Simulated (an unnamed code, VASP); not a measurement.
# Cross-check of AlClO (AlClO monolayer (from Pmmn)) between VASP and the unnamed code, part 2 of 2

Wanted: the spread between two codes on one cell, functional and k mesh. Of the first pair: The structure shown is the start of the unnamed-code relaxation below; VASP solves that cell, so the two are compared at the walk's first step.

VASP 6.6.1 and the unnamed code.

So far: The structure; the unnamed code: relaxation, PBE; VASP: single point, PBE, start cell, pair 1.

### Step 3. VASP: single point, PBE, start cell, pair 1 (continued)

Level of this step: PBE; plane waves and PAW (Al, Cl, O) (VASP).

Numbers of over 12 decimals in the logs are rounded to 6 here.

OUTCAR, selected parts (step 3):

```text
ion  position               nearest neighbor table
   1  0.000  0.000  0.450-   5 1.81   5 1.81   6 2.06   6 2.06   3 2.52   3 2.52   2 2.77   2 2.77
                             2 2.77   2 2.77
   2  0.500  0.500  0.417-   6 1.81   6 1.81   5 2.06   5 2.06   4 2.52   4 2.52   1 2.77   1 2.77
                             1 2.77   1 2.77
   3  0.000  0.500  0.503-   1 2.52   1 2.52
   4  0.500  0.000  0.364-   2 2.52   2 2.52
   5  0.500  0.000  0.447-   1 1.81   1 1.81   2 2.06   2 2.06
   6  0.000  0.500  0.419-   2 1.81   2 1.81   1 2.06   1 2.06

  LATTYP: Found a simple orthorhombic cell.
 ALAT       =     3.6100000000
 B/A-ratio  =     1.0027700831
 C/A-ratio  =     9.1423817175

 Subroutine GETGRP returns: Found  8 space group operations
 (whereof  4 operations were pure point group operations)

The static configuration has the point symmetry C_2v.
 The point group associated with its full space group is D_2h.

 Found     25 irreducible k-points:

   k-points           NKPTS =     25   k-points in BZ     NKDIM =     25   number of bands    NBANDS=     22

   dimension x,y,z NGX =    28 NGY =   28 NGZ =  250
   dimension x,y,z NGXF=    56 NGYF=   56 NGZF=  500

   ENCUT  =  520.0 eV  38.22 Ry    6.18 a.u.   6.73  6.71 61.37*2*pi/ulx,y,z

   NELECT =      32.0000    total number of electrons

 k-points in reciprocal lattice and weights: Automatic mesh
   0.00000000  0.00000000  0.00000000       0.012
   0.11111111  0.00000000  0.00000000       0.025
   0.22222222  0.00000000  0.00000000       0.025
   0.33333333  0.00000000  0.00000000       0.025
   0.44444444  0.00000000  0.00000000       0.025
   0.00000000  0.11111111  0.00000000       0.025
   0.11111111  0.11111111  0.00000000       0.049
   0.22222222  0.11111111  0.00000000       0.049
   0.33333333  0.11111111  0.00000000       0.049
[...]
0.33333333  0.44444444  0.00000000       0.049
   0.44444444  0.44444444  0.00000000       0.049

 dipolmoment           0.000000      0.000000      0.000002 electrons x Angstroem

 average (electrostatic) potential at core
       1 -85.9971       2 -85.9971       3 -99.1237       4 -99.1237       5 -81.0910
       6 -81.0910

 E-fermi :  -3.7839

 k-point     1 :       0.0000    0.0000    0.0000
  band No.  band energies     occupation
    ...
     12      -6.6115      2.00000
     13      -6.4012      2.00000
     14      -6.2044      2.00000
     15      -5.8543      2.00000
     16      -5.7150      2.00000
     17      -1.9267      0.00000
     18      -1.6338      0.00000
     19       1.0247      0.00000
     20       1.2703      0.00000
     21       2.0709      0.00000
    ...

 k-point     2 :       0.1111    0.0000    0.0000
  band No.  band energies     occupation
    ...
     12      -6.6200      2.00000
     13      -6.3975      2.00000
     14      -6.3211      2.00000
     15      -6.0638      2.00000
     16      -5.8019      2.00000
     17      -1.7000      0.00000
     18      -1.3960      0.00000
     19       1.0614      0.00000
     20       1.0785      0.00000
     21       2.2080      0.00000
    ...

 k-point     3 :       0.2222    0.0000    0.0000
  band No.  band energies     occupation
    ...
     12      -6.6367      2.00000
     13      -6.6190      2.00000
     14      -6.4613      2.00000
     15      -6.3929      2.00000
     16      -5.9640      2.00000
     17      -1.1811      0.00000
     18      -0.7955      0.00000
     19       0.7008      0.00000
     20       0.9976      0.00000
     21       2.5620      0.00000
    ...

  Total        3.3640685     -8.8409093      0.6710596      0.0000000      0.0000000      0.0000000
  in kB       12.4966351    -32.8416670      2.4928111      0.0000000      0.0000000      0.0000000
  external PRESSURE =      -5.9507402 kB  Pullay stress =       0.0000000 kB

  energy-cutoff  :      520.00
  volume of cell :      431.30
      direct lattice vectors                 reciprocal lattice vectors
     3.620000000  0.000000000  0.000000000     0.276243094  0.000000000  0.000000000
     0.000000000  3.610000000  0.000000000     0.000000000  0.277008310  0.000000000
     0.000000000  0.000000000 33.003998000     0.000000000  0.000000000  0.030299359

 POSITION                                       TOTAL-FORCE (eV/Angst)
 -----------------------------------------------------------------------------------
      0.00000      0.00000     14.83790         0.000000      0.000000      2.849074
      1.81000      1.80500     13.76410         0.000000      0.000000     -2.849074
      0.00000      1.80500     16.60200         0.000000      0.000000     -0.388409
      1.81000      0.00000     12.00000         0.000000      0.000000      0.388409
      1.81000      0.00000     14.76120         0.000000      0.000000     -0.575458
      0.00000      1.80500     13.84080         0.000000      0.000000      0.575458
 -----------------------------------------------------------------------------------
    total drift:                                0.000000     -0.000000      0.000011

  FREE ENERGIE OF THE ION-ELECTRON SYSTEM (eV)
  ---------------------------------------------------
  free  energy   TOTEN  =       -33.4132605653 eV

  energy  without entropy=      -33.4132605653  energy(sigma->0) =      -33.41326057

 vacuum level on the upper side and lower side of the slab         2.346         2.346

 total charge
# of ion       s       p       d       tot
------------------------------------------
    1        0.297   0.346   0.000   0.643
    2        0.297   0.346   0.000   0.643
    3        1.601   3.525   0.000   5.126
    4        1.601   3.525   0.000   5.126
    5        1.555   3.603   0.000   5.158
    6        1.555   3.603   0.000   5.158
--------------------------------------------------
tot          6.907  14.947   0.000  21.853

[... 3 further parts left out ...]
```

### Step 4. Comparison

Known differences besides the potentials themselves: the unnamed code cuts the interaction across the vacuum, VASP repeats the sheet with a dipole correction (LDIPOL); the cutoff is 420 eV in the unnamed code and 520 eV in VASP. Total energies have different zeros and are not compared.

Forces (eV/Å; atoms numbered as in POSCAR):

```
atom       unnamed x, y, z          VASP x, y, z
 Al1   0.000, 0.000, 2.829   0.000, 0.000, 2.849
 Al2  0.000, 0.000, -2.829  0.000, 0.000, -2.849
 Cl3  0.000, 0.000, -0.384  0.000, 0.000, -0.388
 Cl4   0.000, 0.000, 0.384   0.000, 0.000, 0.388
  O5  0.000, 0.000, -0.565  0.000, 0.000, -0.575
  O6   0.000, 0.000, 0.565   0.000, 0.000, 0.575
```

The forces differ by 7.6 meV/Å r.m.s., which is 0.8 % of the r.m.s. force of 0.977 eV/Å (both taken over all components). Where the cell holds vacuum, a pressure given here is an average over it and none of the material.

### Step 5. The unnamed code: relaxation, PBE

This run makes the geometry at which the two programs are then compared.

The structure compared here is the end of the unnamed-code relaxation.

This is the run of step 2 again, met here at its other cell.

### Step 6. VASP: single point, PBE, relaxed cell, pair 2

The same cell, functional, mesh and smearing now go to VASP, with its own data sets.

File INCAR:

```
SYSTEM = AlClO
PREC = Accurate
ENCUT = 520
EDIFF = 1E-06
NELM = 120
ISMEAR = -1
SIGMA = 0.02
LREAL = .FALSE.
ALGO = Normal
GGA = PE
NBANDS = 22
LORBIT = 11
LWAVE = .FALSE.
LCHARG = .FALSE.
ISIF = 2
LDIPOL = .TRUE.
IDIPOL = 3
DIPOL = 0.5 0.5 0.433
LVHAR = .TRUE.
LASPH = .TRUE.
GGA_COMPAT = .FALSE.
EFERMI = MIDGAP
NELMDL = -8
KPAR = 2
```

File POSCAR:

```
AlClO
1.0
    3.6622352981      0.0000000000      0.0000000000
    0.0000000000      3.1712082135      0.0000000000
    0.0000000000      0.0000000000     33.0039977512
Al Cl O
2 2 2
Direct
    0.0000000000      1.0000000000      0.4584820456
    0.5000000000      0.5000000000      0.4081402410
    0.0000000000      0.5000000000      0.5096358593
    0.5000000000      1.0000000000      0.3569864274
    0.5000000000      1.0000000000      0.4450315620
    0.0000000000      0.5000000000      0.4215907247
```

File KPOINTS:

```
Automatic mesh
0
Gamma
9 9 1
0 0 0
```

PAW data sets: Al, Cl and O (PBE family, release 64).

Command:

```console
$ mpirun -np 2 vasp_std
```

The log of the run:

```text
[... set-up lines as in an earlier step ...]
 entering main loop
       N       E                     dE             d eps       ncg     rms          rms(c)
DAV:   1     0.327740088644E+03    0.32774E+03   -0.11308E+04  1156   0.107E+03
DAV:   2     0.228466560868E+02   -0.30489E+03   -0.29123E+03  1750   0.233E+02
DAV:   3    -0.368464035755E+02   -0.59693E+02   -0.59397E+02  1390   0.125E+02
DAV:   4    -0.386748293517E+02   -0.18284E+01   -0.18242E+01  1376   0.268E+01
[...]
DAV:  24    -0.351897942044E+02   -0.69795E-05   -0.39468E-07   964   0.461E-03    0.124E-03
DAV:  25    -0.351897987510E+02   -0.45466E-05   -0.45285E-07   898   0.439E-03    0.890E-04
DAV:  26    -0.351897996565E+02   -0.90545E-06   -0.59468E-08   946   0.165E-03
   1 F= -.35189800E+02 E0= -.35189800E+02  d E =0.000000E+00
```

OUTCAR, selected parts (step 6):

```text
  Total       -0.0555079     -0.1043267     -0.1027400      0.0000000      0.0000000      0.0000000
  in kB       -0.2320212     -0.4360823     -0.4294499      0.0000000      0.0000000      0.0000000
  external PRESSURE =      -0.3658511 kB  Pullay stress =       0.0000000 kB

 POSITION                                       TOTAL-FORCE (eV/Angst)
 -----------------------------------------------------------------------------------
      0.00000      0.00000     15.13174         0.000000      0.000000      0.029486
      1.83112      1.58560     13.47026         0.000000      0.000000     -0.029486
      0.00000      1.58560     16.82002         0.000000      0.000000     -0.016827
      1.83112      0.00000     11.78198         0.000000      0.000000      0.016827
      1.83112      0.00000     14.68782         0.000000      0.000000      0.005493
      0.00000      1.58560     13.91418         0.000000      0.000000     -0.005493
 -----------------------------------------------------------------------------------
    total drift:                                0.000000     -0.000000     -0.000171

  FREE ENERGIE OF THE ION-ELECTRON SYSTEM (eV)
  ---------------------------------------------------
  free  energy   TOTEN  =       -35.1897996565 eV

  energy  without entropy=      -35.1897996565  energy(sigma->0) =      -35.18979966

[... 1 part as in an earlier step ...]

[... 2 further parts left out ...]
[key lines of the parts left out:]
E-fermi :  -2.5457
```

### Step 7. Comparison

Both answers:

```
              quantity  unnamed  VASP  difference
gap on the k mesh (eV)   5.764  5.780      -0.016
```

The largest component of a force difference here is 26 meV/Å. A gap on the mesh is an upper bound, since the band edges may lie between its points. Where the cell holds vacuum, a pressure given here is an average over it and none of the material.

### Step 8. Summary of results

| Property | Result |
| --- | --- |
| r.m.s. force difference (single point, PBE, start cell, pair 1) | 0.78 % of the r.m.s. force |
| difference in gap on the k mesh (single point, PBE, relaxed cell, pair 2) | -0.016 eV |
| r.m.s. force difference (single point, PBE, relaxed cell, pair 2) | 10 meV/Å |

The r.m.s. force difference is 10 meV/Å (single point, PBE, relaxed cell, pair 2), within the 12 meV/Å picked in this series as the mark of a large difference. Such differences can come from data sets, numerical settings and the points named under the comparisons, not from the functional's error against experiment.

[Lines on the potential files, build, host, timing and source positions are cut from VASP's logs without a mark.]

[Logs are printed without paths, hosts, clocks, repeated set-up lines and the standing remarks that a program may print on its own settings, such as how far it seeks lower states.]

[Hosts, paths, dates, database ids (printed as entryN), source tags and the programs' standing remarks are cut or masked in the printed files.]

[VASP runs that did not converge can be left out without a line of their own.]
